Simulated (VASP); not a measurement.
# ZrTaC2 (P1) in VASP: notebook, part 2 of 2

VASP 6.6.1. Earlier steps stand in the parts before.

**4. Single point, PBE**

INCAR reads:

```
PREC = Accurate ; ENCUT = 520
EDIFF = 1E-7 ; ISMEAR = -1
SIGMA = 0.3 ; LREAL = Auto
LASPH = True ; NELM = 100
ALGO = Fast ; ISIF = 2
LWAVE = False ; LCHARG = False
GGA = PE ; NBANDS = 76
```

KPOINTS reads:

```
regular mesh
0
Gamma
  2 2 2
```

POSCAR reads:

```
ZrTaC2
1.0
   -3.2325520000     -1.8663150000      5.3064720000
    3.2325520000     -1.8663150000      5.3064720000
    0.0000000000      3.7326290000      5.3064720000
Zr Ta C
4 4 8
Direct
   -0.0097595938     -0.0202466640      0.0226378970
    0.4934571688      0.4762880715      0.0203476124
    0.4925075499     -0.0250401957      0.5272801918
   -0.0166360670      0.4685224084      0.5358320522
    0.5283319840      0.4967779672      0.5017048516
   -0.0096960062     -0.0299895700      0.5238490656
   -0.0111679782      0.5184754738     -0.0030553295
    0.4847234046      0.0034318430     -0.0083449330
    0.7589357874      0.7345896979      0.7627570316
    0.2445961863      0.2365220703      0.2771821735
    0.2611320364      0.2380542948      0.7598234214
    0.7487237430      0.7360402657      0.2662298720
    0.2441289128      0.7231312614      0.2817617749
    0.7413944288      0.2189589042      0.7654448998
    0.7579984801      0.2237147315      0.2723780189
    0.2323711320      0.7114044159      0.7793655522
```

Potentials or basis: VASP PAW PBE potentials, release 64 (Zr_sv, Ta_pv, C).

Started as:

```console
$ cat potpaw_PBE.64/Zr_sv/POTCAR potpaw_PBE.64/Ta_pv/POTCAR potpaw_PBE.64/C/POTCAR > POTCAR
$ mpirun -np 1 vasp_std > vasp.out
```

OUTCAR:

```text
PREC = Accurate
   ENCUT = 520
   EDIFF = 1E-7
   ISMEAR = -1
   LREAL = Auto
   LASPH = True
   NELM = 100
   ISIF = 2
   GGA = PE

 ion  position               nearest neighbor table
   1  0.990  0.980  0.023-  12 2.22  15 2.26  14 2.32  16 2.35  13 2.35  11 2.42   7 3.08   4 3.15
                             8 3.19   2 3.21   6 3.22   3 3.23   3 3.24   2 3.25   6 3.27   8 3.31
   2  0.493  0.476  0.020-  10 2.24  16 2.30  13 2.33  14 2.35  15 2.37   9 2.40   4 3.15   5 3.19
                             8 3.20   3 3.21   1 3.21   7 3.22   1 3.25   3 3.26   7 3.28   8 3.30
   3  0.493  0.975  0.527-  11 2.27  10 2.28  12 2.29   9 2.30  15 2.36  16 2.40   5 3.08   8 3.08
                             6 3.20   2 3.21   4 3.22   1 3.23   1 3.24   4 3.24   2 3.26   6 3.29
   4  0.983  0.469  0.536-  10 2.25  14 2.25   9 2.27  11 2.31  12 2.31  13 2.36   5 2.98   2 3.15
                             1 3.15   7 3.19   3 3.22   6 3.24   3 3.24   6 3.25   1 3.31   2 3.32
   5  0.528  0.497  0.502-  12 2.11  14 2.20  16 2.29  15 2.31  13 2.32  11 2.41   4 2.98   3 3.08
                             7 3.13   8 3.19   2 3.19   6 3.21   6 3.28   8 3.30   2 3.31   7 3.35
   6  0.990  0.970  0.524-   9 2.14  15 2.22  13 2.24  14 2.25  16 2.28  10 2.39   7 2.99   8 3.15
                             3 3.20   5 3.21   1 3.22   4 3.24   4 3.25   1 3.27   5 3.28   3 3.29
   7  0.989  0.518  0.997-  16 2.01   9 2.13  12 2.24  11 2.38  15 2.42  10 2.46   6 2.99   1 3.08
                             5 3.13   4 3.19   8 3.20   2 3.22   8 3.27   2 3.28   4 3.33   5 3.35
   8  0.485  0.003  0.992-  11 2.09  14 2.17   9 2.29  10 2.38  13 2.40  12 2.47   3 3.08   6 3.15
                             1 3.19   5 3.19   2 3.20   7 3.20   7 3.27   5 3.30   2 3.30   1 3.31
   9  0.759  0.735  0.763-   7 2.13   6 2.14   4 2.27   8 2.29   3 2.30   2 2.40
  10  0.245  0.237  0.277-   2 2.24   4 2.25   3 2.28   8 2.38   6 2.39   7 2.46
  11  0.261  0.238  0.760-   8 2.09   3 2.27   4 2.31   7 2.38   5 2.41   1 2.42
  12  0.749  0.736  0.266-   5 2.11   1 2.22   7 2.24   3 2.29   4 2.31   8 2.47
  13  0.244  0.723  0.282-   6 2.24   5 2.32   2 2.33   1 2.35   4 2.36   8 2.40
  14  0.741  0.219  0.765-   8 2.17   5 2.20   6 2.25   4 2.25   1 2.32   2 2.35
  15  0.758  0.224  0.272-   6 2.22   1 2.26   5 2.31   3 2.36   2 2.37   7 2.42
  16  0.232  0.711  0.779-   7 2.01   6 2.28   5 2.29   2 2.30   1 2.35   3 2.40

  LATTYP: Found a trigonal (rhomboedric) cell.
 ALAT       =     6.4877707418
 COS(alpha) =     0.5034876611

[... 174 lines left out ...]
 non-spin polarized calculation
 RMM-DIIS sequential band-by-band and
  energy-cutoff  :      520.00
  volume of cell :      192.08
 maximum number of plane-waves:      5186
   NGX = 25   NGY = 25   NGZ = 25

 number of electron     124.0000002 magnetization

 Free energy of the ion-electron system (eV)
  ---------------------------------------------------
  ext. energy  EPLUGINS =         0.00000000
  ---------------------------------------------------
  free energy    TOTEN  =      -166.09237310 eV

  energy without entropy =     -164.70837643  energy(sigma->0) =     -165.40037477

 E-fermi :   9.1968     XC(G=0): -12.6325

 val. band max:        9.1109512449   @ k =   0.0000   0.0000   0.0000
 cond. band min:       9.2207275634   @ k =  -0.0000  -0.0000   0.5000
 fundamental gap:      0.1097763186
 Fermi energy:         9.1968471880

 k-point     1 :       0.0000    0.0000    0.0000
  band No.  band energies     occupation
      1     -39.4441      2.00000
      2     -39.3544      2.00000
      3     -39.3141      2.00000
      4     -39.2449      2.00000
      5     -26.0539      2.00000
      6     -26.0372      2.00000
[... 605 lines left out ...]
     73      12.4639      0.00004
     74      12.5483      0.00003
 [bands above 74 left out]

------------------------ aborting loop because EDIFF is reached ----------------------------------------

  FORCE on cell =-STRESS in cart. coord.  units (eV):
  Direction    XX          YY          ZZ          XY          YZ          ZX
  --------------------------------------------------------------------------------------
  -------------------------------------------------------------------------------------
  Total        5.2801161      9.0292314      7.2288060     -1.0038447     -2.5118964     -1.5523844
  in kB       44.0419497     75.3136768     60.2961577     -8.3731638    -20.9519665    -12.9485854
  external PRESSURE =      59.8839280 kB  Pullay stress =       0.0000000 kB

 VOLUME and BASIS-vectors are now :
 -----------------------------------------------------------------------------
  energy-cutoff  :      520.00
  volume of cell :      192.08
      direct lattice vectors                 reciprocal lattice vectors
    -3.232552000 -1.866315000  5.306472000    -0.154676553 -0.089302554  0.062816369
     3.232552000 -1.866315000  5.306472000     0.154676553 -0.089302554  0.062816369
     0.000000000  3.732629000  5.306472000     0.000000000  0.178605108  0.062816386

 POSITION                                       TOTAL-FORCE (eV/Angst)
 -----------------------------------------------------------------------------------
     -0.03390     -3.59213     10.57384        -0.165436      0.068104      0.633130
     -0.05550     -1.73390      5.25390         0.188855      0.590150      0.890843
      1.55955     -0.77062     10.58507         0.346407     -0.792483     -0.162038
     -1.66425     -0.70962     10.54777        -0.970773     -1.818248      1.073668
     -0.10200     -0.04050      8.10200         0.685585      1.345984     -3.188395
     -0.06560     -1.70323     13.18214         0.031138     -1.761826      0.585490
[... 8 lines left out ...]
     -1.72710     -0.81550      6.65480         0.872036     -0.049418      0.696371
      1.54850      1.14770      9.14380         0.111451     -2.346321      1.208031
 -----------------------------------------------------------------------------------
    total drift:                               -0.001137     -0.008740      0.012140

  FREE ENERGIE OF THE ION-ELECTRON SYSTEM (eV)
  ---------------------------------------------------
  free  energy   TOTEN  =      -166.0923730991 eV

  energy  without entropy=     -164.7083764309  energy(sigma->0) =     -165.40037477
```

Run time: 13 min. Hardware: 1 thread of Intel Xeon Platinum 8488C (Sapphire Rapids), shared host; peak memory 0.39 GiB.

Results:

* Free energy: -166.0924 eV
* Pressure: 6.0 GPa
* Largest force: 3.545 eV/Å
* Band gap on the k mesh: zero (bands 62 and 63 overlap by 0.15 eV)

Forces on the atoms (eV/Å):
```
Zr  -0.165  0.068  0.633
Zr   0.189  0.590  0.891
Zr   0.346 -0.792 -0.162
Zr  -0.971 -1.818  1.074
Ta   0.686  1.346 -3.188
Ta   0.031 -1.762  0.585
Ta  -1.925  2.769 -1.091
Ta  -0.695  1.559  1.205
C    0.873  0.968  0.056
C   -0.433 -0.325 -2.053
C    0.604  0.832  0.197
C   -0.057 -0.100 -1.216
C    0.148 -0.892  0.974
C    0.386 -0.047  0.192
C    0.872 -0.049  0.696
C    0.111 -2.346  1.208
```

Stress tensor (GPa, compression positive):
```
 4.40 -0.84 -1.29
-0.84  7.53 -2.10
-1.29 -2.10  6.03
```

Caveat: the k points lie up to 0.59 Å⁻¹ apart; the atoms stand as in a frame of molecular dynamics; so wide a smearing shifts energies and pressures; spin-orbit coupling is left out, which moves the levels of the heavy elements; forces of over 1 eV/Å act on the atoms, so gaps and moduli don't describe the material at rest.

**5. The runs side by side**

```tsv
cell	gap on the mesh (eV)	pressure (GPa)	largest force (eV/Å)
as given, atomic positions A	none	12.0	5.41
as given, atomic positions B	none	8.0	3.93
as given, atomic positions C	none	6.0	3.54
```

Alike in all rows: task single point; level PBE; potentials or basis VASP PAW PBE potentials, release 64 (Zr_sv, Ta_pv, C); no spin polarisation; k mesh 2 × 2 × 2; cutoff (eV) 520; smearing fermi-dirac 0.3 eV.

Caveats: all runs use coarse meshes; the atoms stand as in a frame of molecular dynamics; so wide a smearing shifts energies and pressures; spin-orbit coupling is left out, which moves the levels of the heavy elements; forces of over 1 eV/Å act on the atoms, so gaps and moduli don't describe the material at rest.

Absolute energies hang on the potentials; compare differences alone.
